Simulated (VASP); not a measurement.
# SnO₂: on-the-fly training of a machine-learned force field

SnO₂, Pnnm (no. 58), 24 atoms in the cell. PBE, machine-learned force field (on-the-fly training); PAW potentials Sn, O (PBE set).

Atoms in the training cell: 24; Target temperature (K): 300; Ensemble of the training: NVT, Langevin, temperature ramp.

## Input

INCAR:
```
SYSTEM = SnO2
  PREC = Normal
  ENCUT = 520
  EDIFF = 1E-6
  ISMEAR = 0
  SIGMA = 0.05
  ALGO = Normal
  LREAL = Auto
  LASPH = .TRUE.
  NELM = 80
  NELMIN = 4
  LWAVE = .FALSE.
  LCHARG = .FALSE.
  GGA = PE
  KPAR = 4
  IBRION = 0
  NSW = 3000
  POTIM = 1.5
  TEBEG = 150
  TEEND = 390
  ISYM = 0
  MDALGO = 3
  LANGEVIN_GAMMA = 10 10
  ISIF = 2
  RANDOM_SEED = 811744 0 0
  ML_LMLFF = .TRUE.
  ML_MODE = train
  NWRITE = 0
  ML_MCONF = 600
  ML_MB = 1200
```

KPOINTS:
```
k-points
0
Monkhorst-Pack
  2 2 2
```

POSCAR:
```
SnO2
1.0
    4.788004000000      4.866582000000      0.000000000000
   -4.788004000000      4.866582000000      0.000000000000
    0.000000000000      0.000000000000      6.481796000000
Sn O
8 16
Direct
   -0.013188627646     -0.003139370061     -0.002299007455
    0.009637514864      0.004368781947      0.501015518532
    0.491699529097      0.498624928331      0.006930910236
    0.511924473576      0.491438487646      0.488583454363
    0.503859140027      0.015867465903      0.251878020603
    0.488631089452      0.010337021725      0.739232373495
   -0.006951211975      0.500934597152      0.243397076628
    0.003078387858      0.496143826354      0.744543815405
    0.701233786316      0.987955484507     -0.015208964041
    0.685897108532      0.980969275348      0.498397155126
    0.185599987664      0.493613103824     -0.000350696699
    0.185184690147      0.480853443239      0.496332587476
    0.499401433469      0.304932222817      0.252080772667
    0.514856971217      0.320613587897      0.756633232418
    0.003753397922      0.820643673905      0.239801746668
    0.015069594284      0.806510343751      0.731593714567
    0.482367138783      0.693437230622      0.258904944233
    0.482553609757      0.705503695232      0.739827145781
    0.978149655141      0.190446166619      0.263410461751
    1.003957122139      0.204981663178      0.755942023283
    0.316925318127      0.014481445598     -0.005615217164
    0.314334185399      0.023356734123      0.496329251042
    0.807500621642      0.513279714705      0.005639330453
    0.803222872821      0.515940660254      0.502243650636
```

Commands:
```
cat potpaw_PBE.64/Sn/POTCAR potpaw_PBE.64/O/POTCAR > POTCAR
# POSCAR: the crystal's sites, moved at random by about 0.06 A along each axis
mpirun -np 4 vasp_std > vasp.out
cp ML_ABN ../ML_AB.train
```

## Result

- MD steps with a DFT calculation: 103
- MD steps: 3000
- Force error on the training data while learning (meV/Å): 2046.2
- Energy error on the training data while learning (meV/atom): 305.828
- Last threshold of the force error (eV/Å): 0.0574

Errors on the training data as learning went on:

| MD step | Energy (meV/atom) | Forces (meV/Å) | Stress (kbar) |
|---|---|---|---|
| 1 | 1.048 | 130.8 | 253.52 |
| 4 | 0.019 | 56.0 | 0.07 |
| 7 | 0.041 | 37.7 | 0.10 |
| 10 | 0.035 | 29.9 | 0.13 |
| 13 | 0.110 | 23.0 | 0.10 |
| 551 | 0.098 | 17.9 | 0.20 |
| 554 | 12.993 | 659.2 | 8.98 |
| 558 | 13.339 | 668.1 | 8.70 |
| 586 | 18.927 | 534.8 | 8.37 |
| 992 | 60.195 | 952.9 | 14.65 |
| 1312 | 97.366 | 1218.1 | 22.02 |
| 1741 | 106.666 | 1407.3 | 23.24 |
| 2535 | 225.496 | 1852.1 | 37.34 |
| 3000 | 305.828 | 2046.2 | 51.71 |

DFT calculations in each fifth of the run: 32, 25, 19, 11, 16.

ML_LOGFILE:
```
ML_LOGFILE 0.2.5

* MEMORY INFORMATION ********************

Estimated memory consumption for ML force field generation (MB):

Persistent allocations for force field  :    339.7
|
|-- CMAT for basis  :     52.4
|-- SINV for basis  :     13.1
|-- FMAT for basis  :    242.8
|-- DESC for basis  :      5.9
|-- DESC product matrix  :      6.6

Persistent allocations for ab initio data     :      1.3
|
|-- Ab initio data  :      1.3
|-- Ab initio data (new)  :      0.1

Temporary allocations for sparsification  :    124.8
|
|-- SVD matrices  :    124.7

Other temporary allocations  :     46.9
|
|-- Descriptors  :      8.1
|-- Regression  :     30.1
|-- Prediction  :      8.7

Total memory consumption  :    525.9

********************

* MACHINE LEARNING SETTINGS ********************

General settings
------------------------------------------------------------
Machine learning operation mode in strings (supertag)  :         train (I) ML_MODE
Machine learning operation mode  :             0     ML_ISTART
Machine learning force field type  :        kernel     ML_TYPE
Controls the verbosity of the output at each MD step when machine learning is used  :             1     ML_OUTPUT_MODE
[... 434 lines left out ...]

Program part                                         system clock (sec)       cpu time (sec)
---------------------------------------------------|--------------------|-------------------
Setup (file I/O, parameters,...)                   |              0.430 |              0.379
Descriptor and design matrix                       |             47.644 |             45.341
Sparsification of configurations                   |              2.885 |              2.768
Regression                                         |              5.400 |              4.961
Prediction                                         |            167.461 |            160.766
---------------------------------------------------|--------------------|-------------------
TOTAL                                              |            223.819 |            214.216

********************
```

Limits: These errors are on the data that the field was fitted to, not on fresh structures; the force error is 93 % of the forces' spread, so the field can't be used as it stands; a refit of the same data may do far better and has to be tested.

VASP 6.6.1 took 2515 s on 4 cores (Intel Xeon Platinum 8259CL @ 2.50GHz (Skylake/Cascade Lake)), a shared host.
